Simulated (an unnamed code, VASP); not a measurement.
# ZrO2 (Cubic zirconia) in two plane-wave programs, part 2 of 2

Aim: how closely do two programs agree when they are given the same cell, functional and k mesh? The cell is taken from a series of runs on this material, whose earlier steps may have relaxed, scaled, displaced or heated it; both programs get it as it stands.

VASP 6.6.1 and the unnamed code.

So far: The starting structure; VASP: zone-centre phonons, LDA.

**2. VASP: zone-centre phonons, LDA (continued)**

Level of this step: LDA; plane waves and PAW (O, Zr_sv) (VASP).

Numbers of over 12 decimals in the logs are rounded to 6 here.

From OUTCAR (step 2):

```text
ion  position               nearest neighbor table
   1  0.250  0.250  0.250-   3 2.22   3 2.22   3 2.22   3 2.22
   2  0.750  0.750  0.750-   3 2.22   3 2.22   3 2.22   3 2.22
   3  0.000  0.000  0.000-   2 2.22   2 2.22   2 2.22   1 2.22   2 2.22   1 2.22   1 2.22   1 2.22

  LATTYP: Found a face centered cubic cell.
 ALAT       =     5.1250570752

 Subroutine GETGRP returns: Found 48 space group operations
 (whereof 48 operations were pure point group operations)

The static configuration has the point symmetry O_h .

 Found     29 irreducible k-points:

   k-points           NKPTS =     29   k-points in BZ     NKDIM =     29   number of bands    NBANDS=     18

   dimension x,y,z NGX =    30 NGY =   30 NGZ =   30
   dimension x,y,z NGXF=    60 NGYF=   60 NGZF=   60

   ENCUT  =  600.0 eV  44.10 Ry    6.64 a.u.   7.24  7.24  7.24*2*pi/ulx,y,z

   NELECT =      24.0000    total number of electrons

 k-points in reciprocal lattice and weights: Automatic mesh
   0.00000000  0.00000000  0.00000000       0.002
   0.12500000  0.00000000  0.00000000       0.016
   0.25000000  0.00000000  0.00000000       0.016
   0.37500000  0.00000000  0.00000000       0.016
   0.50000000  0.00000000  0.00000000       0.008
   0.12500000  0.12500000  0.00000000       0.012
   0.25000000  0.12500000  0.00000000       0.047
   0.37500000  0.12500000  0.00000000       0.047
   0.50000000  0.12500000  0.00000000       0.047
[...]
-0.37500000  0.50000000  0.12500000       0.023
  -0.25000000  0.50000000  0.25000000       0.012

 average (electrostatic) potential at core
       1 -67.9082       2 -67.9082       3 -76.0764

  Total       -2.8892940     -2.8892940     -2.8892940      0.0000000      0.0000000      0.0000000
  in kB     -137.5517704   -137.5517704   -137.5517704      0.0000000      0.0000000      0.0000000
  external PRESSURE =    -137.5517704 kB  Pullay stress =       0.0000000 kB

  energy-cutoff  :      600.00
  volume of cell :       33.65
      direct lattice vectors                 reciprocal lattice vectors
     0.000000000  2.562528538  2.562528538    -0.195119778  0.195119778  0.195119778
     2.562528538  0.000000000  2.562528538     0.195119778 -0.195119778  0.195119778
     2.562528538  2.562528538  0.000000000     0.195119778  0.195119778 -0.195119778

 POSITION                                       TOTAL-FORCE (eV/Angst)
 -----------------------------------------------------------------------------------
      1.28126      1.28126      1.28126        -0.000000     -0.000000     -0.000000
      3.84379      3.84379      3.84379         0.000000      0.000000      0.000000
      0.00000      0.00000      0.00000         0.000000      0.000000      0.000000
 -----------------------------------------------------------------------------------
    total drift:                                0.000000     -0.000000      0.000000

 MACROSCOPIC STATIC DIELECTRIC TENSOR (including local field effects in DFT)
 ------------------------------------------------------
           5.882099    -0.000000     0.000000
           0.000000     5.882099    -0.000000
           0.000000     0.000000     5.882099
 ------------------------------------------------------

 PIEZOELECTRIC TENSOR (including local field effects)  for field in x, y, z        (C/m^2)
          XX          YY          ZZ          XY          YZ          ZX
  --------------------------------------------------------------------------------
  x     0.00000     0.00000     0.00000     0.00000     0.00000     0.00000
  y     0.00000     0.00000     0.00000     0.00000     0.00000     0.00000
  z     0.00000     0.00000     0.00000     0.00000     0.00000     0.00000

 BORN EFFECTIVE CHARGES (including local field effects) (in |e|, cummulative output)
 ---------------------------------------------------------------------------------
 ion    1
    1    -2.86511     0.00000     0.00000
    2     0.00000    -2.86511     0.00000
    3     0.00000     0.00000    -2.86511
 ion    2
    1    -2.86511     0.00000     0.00000
    2     0.00000    -2.86511     0.00000
    3     0.00000     0.00000    -2.86511
 ion    3
    1     5.73022     0.00000     0.00000
    2     0.00000     5.73022     0.00000
    3     0.00000     0.00000     5.73022

 Eigenvectors and eigenvalues of the dynamical matrix
 ----------------------------------------------------

   1 f  =   15.956366 THz   100.256805 2PiTHz  532.247082 cm-1    65.990198 meV
             X         Y         Z           dx          dy          dz
      1.281264  1.281264  1.281264    -0.034757    0.496980    0.501800
      3.843793  3.843793  3.843793     0.034757   -0.496980   -0.501800
      0.000000  0.000000  0.000000    -0.000000    0.000000    0.000000

   2 f  =   15.956366 THz   100.256805 2PiTHz  532.247082 cm-1    65.990198 meV
             X         Y         Z           dx          dy          dz
      1.281264  1.281264  1.281264     0.705384    0.049332    0.000000
      3.843793  3.843793  3.843793    -0.705384   -0.049332   -0.000000
      0.000000  0.000000  0.000000    -0.000000   -0.000000    0.000000

   3 f  =   15.956366 THz   100.256805 2PiTHz  532.247082 cm-1    65.990198 meV
             X         Y         Z           dx          dy          dz
      1.281264  1.281264  1.281264    -0.035009    0.500577   -0.498194
      3.843793  3.843793  3.843793     0.035009   -0.500577    0.498194
      0.000000  0.000000  0.000000     0.000000   -0.000000    0.000000

   4 f  =    5.971112 THz    37.517604 2PiTHz  199.174859 cm-1    24.694524 meV
             X         Y         Z           dx          dy          dz
      1.281264  1.281264  1.281264     0.000000    0.607366   -0.000000
      3.843793  3.843793  3.843793     0.000000    0.607366   -0.000000
      0.000000  0.000000  0.000000    -0.000000   -0.512067    0.000000

   5 f  =    5.971112 THz    37.517604 2PiTHz  199.174859 cm-1    24.694524 meV
             X         Y         Z           dx          dy          dz
      1.281264  1.281264  1.281264    -0.607366   -0.000000    0.000000
      3.843793  3.843793  3.843793    -0.607366   -0.000000   -0.000000
      0.000000  0.000000  0.000000     0.512067    0.000000    0.000000

   6 f  =    5.971112 THz    37.517604 2PiTHz  199.174859 cm-1    24.694524 meV
             X         Y         Z           dx          dy          dz
      1.281264  1.281264  1.281264    -0.000000    0.000000    0.607366
      3.843793  3.843793  3.843793    -0.000000    0.000000    0.607366
      0.000000  0.000000  0.000000    -0.000000    0.000000   -0.512067

   7 f/i=    0.017155 THz     0.107786 2PiTHz    0.572220 cm-1     0.070946 meV
             X         Y         Z           dx          dy          dz
      1.281264  1.281264  1.281264    -0.000000    0.360681    0.031866
      3.843793  3.843793  3.843793    -0.000000    0.360681    0.031866
      0.000000  0.000000  0.000000    -0.000000    0.855612    0.075593

   8 f/i=    0.017155 THz     0.107786 2PiTHz    0.572220 cm-1     0.070946 meV
             X         Y         Z           dx          dy          dz
      1.281264  1.281264  1.281264    -0.000000   -0.031866    0.360681
      3.843793  3.843793  3.843793    -0.000000   -0.031866    0.360681
      0.000000  0.000000  0.000000     0.000000   -0.075593    0.855612

   9 f/i=    0.017155 THz     0.107786 2PiTHz    0.572220 cm-1     0.070946 meV
             X         Y         Z           dx          dy          dz
      1.281264  1.281264  1.281264    -0.362086   -0.000000   -0.000000
      3.843793  3.843793  3.843793    -0.362086    0.000000    0.000000
      0.000000  0.000000  0.000000    -0.858945   -0.000000    0.000000

 MACROSCOPIC STATIC DIELECTRIC TENSOR IONIC CONTRIBUTION
 ------------------------------------------------------
          50.814175    -0.000000    -0.000000
          -0.000000    50.814175     0.000000
           0.000000     0.000000    50.814175
 ------------------------------------------------------

 ELASTIC MODULI CONTR FROM IONIC RELAXATION (kBar)
 Direction    XX          YY          ZZ          XY          YZ          ZX
 --------------------------------------------------------------------------------
 XX          -0.0000      0.0000      0.0000      0.0000     -0.0000      0.0000
 YY           0.0000     -0.0000     -0.0000      0.0000      0.0000     -0.0000
 ZZ           0.0000     -0.0000     -0.0000     -0.0000      0.0000      0.0000
 XY           0.0000      0.0000     -0.0000   -146.3408      0.0000     -0.0000
 YZ          -0.0000      0.0000      0.0000      0.0000   -146.3408     -0.0000
 ZX           0.0000     -0.0000      0.0000     -0.0000     -0.0000   -146.3408
 --------------------------------------------------------------------------------

 PIEZOELECTRIC TENSOR IONIC CONTR  for field in x, y, z        (C/m^2)
          XX          YY          ZZ          XY          YZ          ZX
  --------------------------------------------------------------------------------
  x     0.00000    -0.00000     0.00000     0.00000     0.00000    -0.00000
  y     0.00000    -0.00000    -0.00000    -0.00000     0.00000     0.00000
  z     0.00000     0.00000    -0.00000    -0.00000     0.00000     0.00000
```

**3. The unnamed code: zone-centre phonons, LDA**

The unnamed code runs on its PAW soft_1 files.

The same cell, functional (in two slightly different forms) and mesh now go to the unnamed code, which takes its cutoff from its data sets.

Input file input.yaml:

```yaml
crystal:
  lattice:
    - [0.0, 2.5625285376, 2.5625285376]
    - [2.5625285376, 0.0, 2.5625285376]
    - [2.5625285376, 2.5625285376, 0.0]
  atoms:
    - { symbol: O, position: [0.25, 0.25, 0.25] }
    - { symbol: O, position: [0.75, 0.75, 0.75] }
    - { symbol: Zr, position: [0.0, 0.0, 0.0] }
kpoints:
  mp_grid: { grid: [8, 8, 8] }
hamiltonian:
  xc: lda
  pseudopotentials: { kind: paw, paw: { folder: soft_1 }, xc_functional: pbe }
scf:
  occupations: { method: fixed }
output:
  eigenvalues: true
phonons:
  method: dfpt
  dielectric: true
  rigid_motions: translations
```

On the command line:

```bash
$ dft run input.yaml --threads 4 --pin off --max-ram 10240MiB --backend cpu --events-out ev --progress --plain --runs-dir out
```

The program printed:

```text
Engine: dft, aarch64-unknown-linux-gnu
Pseudopotentials: kind: paw
Pseudopotential: O, paw, valence charge 6, recommended cutoff 420 eV (normal), soft_1/O.paw
Pseudopotential: Zr, paw, valence charge 12, recommended cutoff 420 eV (normal), soft_1/Zr.paw
Functional definition: SPW92
  exchange = slater_x
  correlation = pw_c
Crystal: 3 atoms, lattice volume = 33.654 Å³
Basis set: ecut = 420 eV, 645 PW (Γ), exchange–correlation on 50×50×50 points (8 copies of the dense FFT grid, shifted against one another)
Bands: 16, of which v1, the nominal top of the filled ones, is band 12 counted from 1 (11 counted from 0)
Symmetry: 48 space group operations
k-points: 95 of 512 (irreducible under 4 space group operations, time reversal used)
Non-local potential: O, projectors of the file, l = 0: 2, l = 1: 2, l = 2: 1
Non-local potential: Zr, projectors of the file, l = 0: 3, l = 1: 2, l = 2: 2, l = 3: 1
PAW form: soft (Blöchl's): semilocal exchange-correlation on the pseudo side does not see the compensation charge
PAW frozen core: O, regenerated for the run's functional, and the local potential with it (the file was generated under x = pbe(κ = 0.804, μ = 0.219515), c = pbe(β = 0.066725))
PAW frozen core: Zr, regenerated for the run's functional, and the local potential with it (the file was generated under x = pbe(κ = 0.804, μ = 0.219515), c = pbe(β = 0.066725))
PAW one-centre angular grid: O, 110 points (default); XC on 64 Gauss nodes
PAW one-centre angular grid: Zr, 590 points (default); XC on 64 Gauss nodes
Initial density: superposition of atomic densities (chi_scale 0.1, normalization cell, long waves kept (reshape's long-wave potential 0.00 eV rms))
Initial wavefunctions: pseudopotential atomic-orbital guess
Functional: x = slater, c = lda
SCF iter   1: F=—  HF=-5193.612411 eV  |F-HF|=—  |Δ(HF+E_count)|=         —  Δρ=5.09e-2  dr2=7.70e-1  ethr=3.10e-3  ⟨swp⟩=4.0  Hψ=6730  notcnv=0  defer=190
preconditioner: auto → none  [insulator: Δε(μ)=3.498 eV  Ē_g=17.144 eV  n_scr=14 (ndim 8)  ℏωp=30.0 eV  f_vac=0.000  ε∞_Penn≈4.1]
SCF iter   2: F=—  HF=-5193.507369 eV  |F-HF|=—  |Δ(HF+E_count)|=   1.05e-1  Δρ=3.23e-2  dr2=1.80e-1  ethr=3.10e-3  ⟨swp⟩=2.9  Hψ=3135  notcnv=0  defer=190
SCF iter   3: F=—  HF=-5193.509656 eV  |F-HF|=—  |Δ(HF+E_count)|=   2.29e-3  Δρ=1.63e-2  dr2=1.03e-1  ethr=7.52e-4  ⟨swp⟩=2.1  Hψ=2467  notcnv=0  defer=190
SCF iter   4: F=—  HF=-5193.491814 eV  |F-HF|=—  |Δ(HF+E_count)|=   1.78e-2  Δρ=2.09e-3  dr2=6.33e-4  ethr=4.31e-4  ⟨swp⟩=2.0  Hψ=2282  notcnv=0  defer=190
SCF iter   5: F=—  HF=-5193.492162 eV  |F-HF|=—  |Δ(HF+E_count)|=   3.48e-4  Δρ=3.06e-4  dr2=7.62e-6  ethr=2.64e-6  ⟨swp⟩=2.1  Hψ=2922  notcnv=0  defer=190
SCF iter   6: F=—  HF=-5193.492168 eV  |F-HF|=—  |Δ(HF+E_count)|=   5.51e-6  Δρ=5.33e-5  dr2=1.36e-6  ethr=3.18e-8  ⟨swp⟩=2.1  Hψ=2598  notcnv=0  defer=4
SCF iter   7: F=—  HF=-5193.492167 eV  |F-HF|=—  |Δ(HF+E_count)|=   1.00e-6  Δρ=8.77e-6  dr2=1.63e-8  ethr=5.68e-9  ⟨swp⟩=2.8  Hψ=2557  notcnv=0
SCF iter   8: F=-5193.492167 eV  HF=-5193.492167 eV  |F-HF|=4.73e-11  |Δ(HF+E_count)|=   2.81e-9  Δρ=5.61e-7  dr2=7.54e-11  ethr=1.00e-12  ⟨swp⟩=6.4  Hψ=10281  notcnv=0
SCF 1 converged in 8 iterations: F = -5193.492167 eV  dr2 = 7.54e-11
  greatest PAW one-centre occupation: 0.994 electrons in one spin orbital (limit 2), on the Zr atom at site 2 (counted from 0), in its partial waves of l = 0
DFPT response loops at Γ: preconditioner auto → none (the input reference at scf.mixing.eps_inf says where Resta's filter doesn't serve); β = 0.50; Broyden in place of MSR1
SCF converged after 8 iterations
Free energy (F): -5193.492167 eV
Harris-Foulkes:  -5193.492167 eV  (|F-HF|=4.73e-11)
Internal energy: -5193.492167 eV  (E = F + TS)
E sigma→0 (E₀):  -5193.492167 eV
Fermi energy:    11.404148 eV
--- Per-component energies (eV) ---
  E_band       = -76.541220
  E_kinetic    = 651.141147
  E_local      = -1130.892937  (includes V_loc(G=0)·N_el)
  E_nonlocal   = 183.827776
  E_hartree    = 384.651207
  E_xc         = -295.744058
  E_vxc        = -365.291303  (∫ρ·V_xc dr)
  E_paw        = -3161.118235  (= ΣΔE_a)
  E_vpaw       = -184.630017  (= ΣTr[D̂ρ^β])
  E_aug_tail   = 0.001587  (compensation charges beyond the density's cutoff)
  E_ewald      = -1825.922896
  E_core_change = 0.564243  (= ΣΔE_core)
  E_smearing   = -0.000000  (= −TS)
  E_closure    = 0.000000  (closes the sum)
  Σ components = -5193.492167   (vs F -5193.492167, Δ=0.00e0)
--- Band table (eV; the first three rows and the last of 95) ---
  k-point 0: bands = [... 8 lower, 6.2424, 10.8686, 10.8686, 10.8686, 14.5992, 14.5992, 17.6194, 20.5534]
  k-point 1: bands = [... 8 lower, 6.6533, 10.4956, 10.5881, 10.5881, 14.8829, 14.8829, 18.0960, 20.0363]
  k-point 2: bands = [... 8 lower, 7.6194, 9.7565, 10.0992, 10.0992, 15.2866, 15.2866, 17.9921, 19.9145]
  k-point 94: bands = [... 8 lower, 9.0370, 9.0370, 10.0405, 11.2056, 15.6553, 15.7934, 17.5348, 17.5348]
--- Phonons (Γ-DFPT): 2 representative perturbations + reference, on 95 of 512 k-points (Σ response iterations 6) ---
  k mesh reduced under 4 symmetry operations, with k and −k counted as one. Each operation leaves every solved perturbation unchanged. A smaller set is not considered because the run solves the response to a homogeneous field
  ASR residual: 3.458e-4 → 0.000e0 eV/Å²; symmetrization residual: 1.057e-6 eV/Å²
  ASR residual per site (eV/Å²): 5.60e-5 5.60e-5 3.46e-4
  Γ frequencies (cm⁻¹): 0.00 0.00 0.00 193.29 193.29 193.29 530.43 530.43 530.43
  ε∞ (high-frequency dielectric tensor):
        5.872034    -0.000000     0.000000
        0.000000     5.872034     0.000000
        0.000000     0.000000     5.872034
  ε⁰ (static dielectric tensor: ions relaxed, cell fixed):
       60.119045     0.000000     0.000000
        0.000000    60.119045     0.000000
        0.000000     0.000000    60.119045
  ε⁰ − ε∞ (ionic part):
       54.247012     0.000000     0.000000
        0.000000    54.247012     0.000000
        0.000000     0.000000    54.247012
  softest optical mode at Γ: 193.29 cm⁻¹; the repairs (sum rule, projections) moved no ω² at Γ by more than (1.09 cm⁻¹)²
  Born effective charges Z* (e; rows j = field, columns β = displacement):
    site 0:
        -2.86518    0.00000   -0.00000
        -0.00000   -2.86518    0.00000
        -0.00000   -0.00000   -2.86518
    site 1:
        -2.86518   -0.00000    0.00000
         0.00000   -2.86518   -0.00000
         0.00000   -0.00000   -2.86518
    site 2:
         5.73037   -0.00000    0.00000
         0.00000    5.73037   -0.00000
        -0.00000    0.00000    5.73037
  Z* charge neutrality: 1.884e-6 e pre-enforcement
  k-mesh period / interband length: 29.0 Å / 1.38 Å = 21.05 at k = (0.0000, 0.0000, 0.0000), direct gap 3.731 eV — 14 or more, which is no proof of convergence
  optical modes at Γ without the LO–TO term, one row a degenerate level:
      ω (cm⁻¹)  modes    IR ((D/Å)²/amu)
        193.29      3            95.9416
        530.43      3             0.0000
  optical modes at Γ + LO–TO along q̂ = [1.0000, 0.0000, 0.0000]:
      ω (cm⁻¹)  modes    IR ((D/Å)²/amu)
        193.29      2            63.9611
        530.43      3             0.0000
        618.48      1            31.9805
  optical modes at Γ + LO–TO along q̂ = [0.0000, 1.0000, 0.0000]:
      ω (cm⁻¹)  modes    IR ((D/Å)²/amu)
        193.29      2            63.9611
        530.43      3             0.0000
        618.48      1            31.9805
  optical modes at Γ + LO–TO along q̂ = [0.0000, 0.0000, 1.0000]:
      ω (cm⁻¹)  modes    IR ((D/Å)²/amu)
        193.29      2            63.9611
        530.43      3             0.0000
        618.48      1            31.9805
```

The job ended after 12 s (4 threads of Arm Neoverse N1, shared host; peak memory 0.47 GiB).

In the SCF lines HF is the Harris–Foulkes energy and dr2 the Hartree energy of the density residual, in eV; the loop may stop once dr2 is under the threshold and the program's other checks hold. Hψ counts applications of the Hamiltonian.

**4. Comparison**

Known differences besides the potentials themselves: fixed occupations in the unnamed code, narrow Gaussian smearing in VASP; the cutoff is 420 eV in the unnamed code and 600 eV in VASP; VASP's log shows a relativistic correction to its local exchange, the unnamed code's none. Total energies have different zeros and are not compared.

Both answers:

```
                                     quantity  unnamed  VASP  difference
                                        ε∞ xx    5.87   5.88     -0.17 %
                                        ε∞ yy    5.87   5.88     -0.17 %
                                        ε∞ zz    5.87   5.88     -0.17 %
 Born charge of O1 (mean of the diagonal) (e)   -2.87  -2.87        0.00
Born charge of Zr3 (mean of the diagonal) (e)    5.73   5.73        0.00
                   optical mode 1 to 3 (cm⁻¹)   193.3  199.2     -2.95 %
                   optical mode 4 to 6 (cm⁻¹)   530.4  532.2     -0.34 %
```

Modes are paired by rising frequency, not by their patterns, so a pair may set unlike modes beside each other; they are those without the splitting of longitudinal modes.

**5. Results**

```
r.m.s. difference of the optical zone-centre modes, each program's sorted by frequency (zone-centre phonons, LDA) : 4.4 cm⁻¹
difference in optical mode 1 to 3 (zone-centre phonons, LDA)                                                      : -3.0 %
```

What this shows: The r.m.s. difference of the optical zone-centre modes, each program's sorted by frequency is 4.4 cm⁻¹ (zone-centre phonons, LDA). Among the rows given in per cent, the largest difference of the zone-centre phonons, LDA pair is in optical mode 1 to 3, -3.0 %. Such differences can come from data sets, numerical settings and the points named under the comparisons, not from the functional's error against experiment.

[Lines on the potential files, build, host, timing and source positions are cut from VASP's logs without a mark.]

[Logs are printed without paths, hosts, clocks, repeated set-up lines and the standing remarks that a program may print on its own settings, such as how far it seeks lower states.]

[Hosts, paths, dates, database ids (printed as entryN), source tags and the programs' standing remarks are cut or masked in the printed files.]

[VASP runs that did not converge can be left out without a line of their own.]
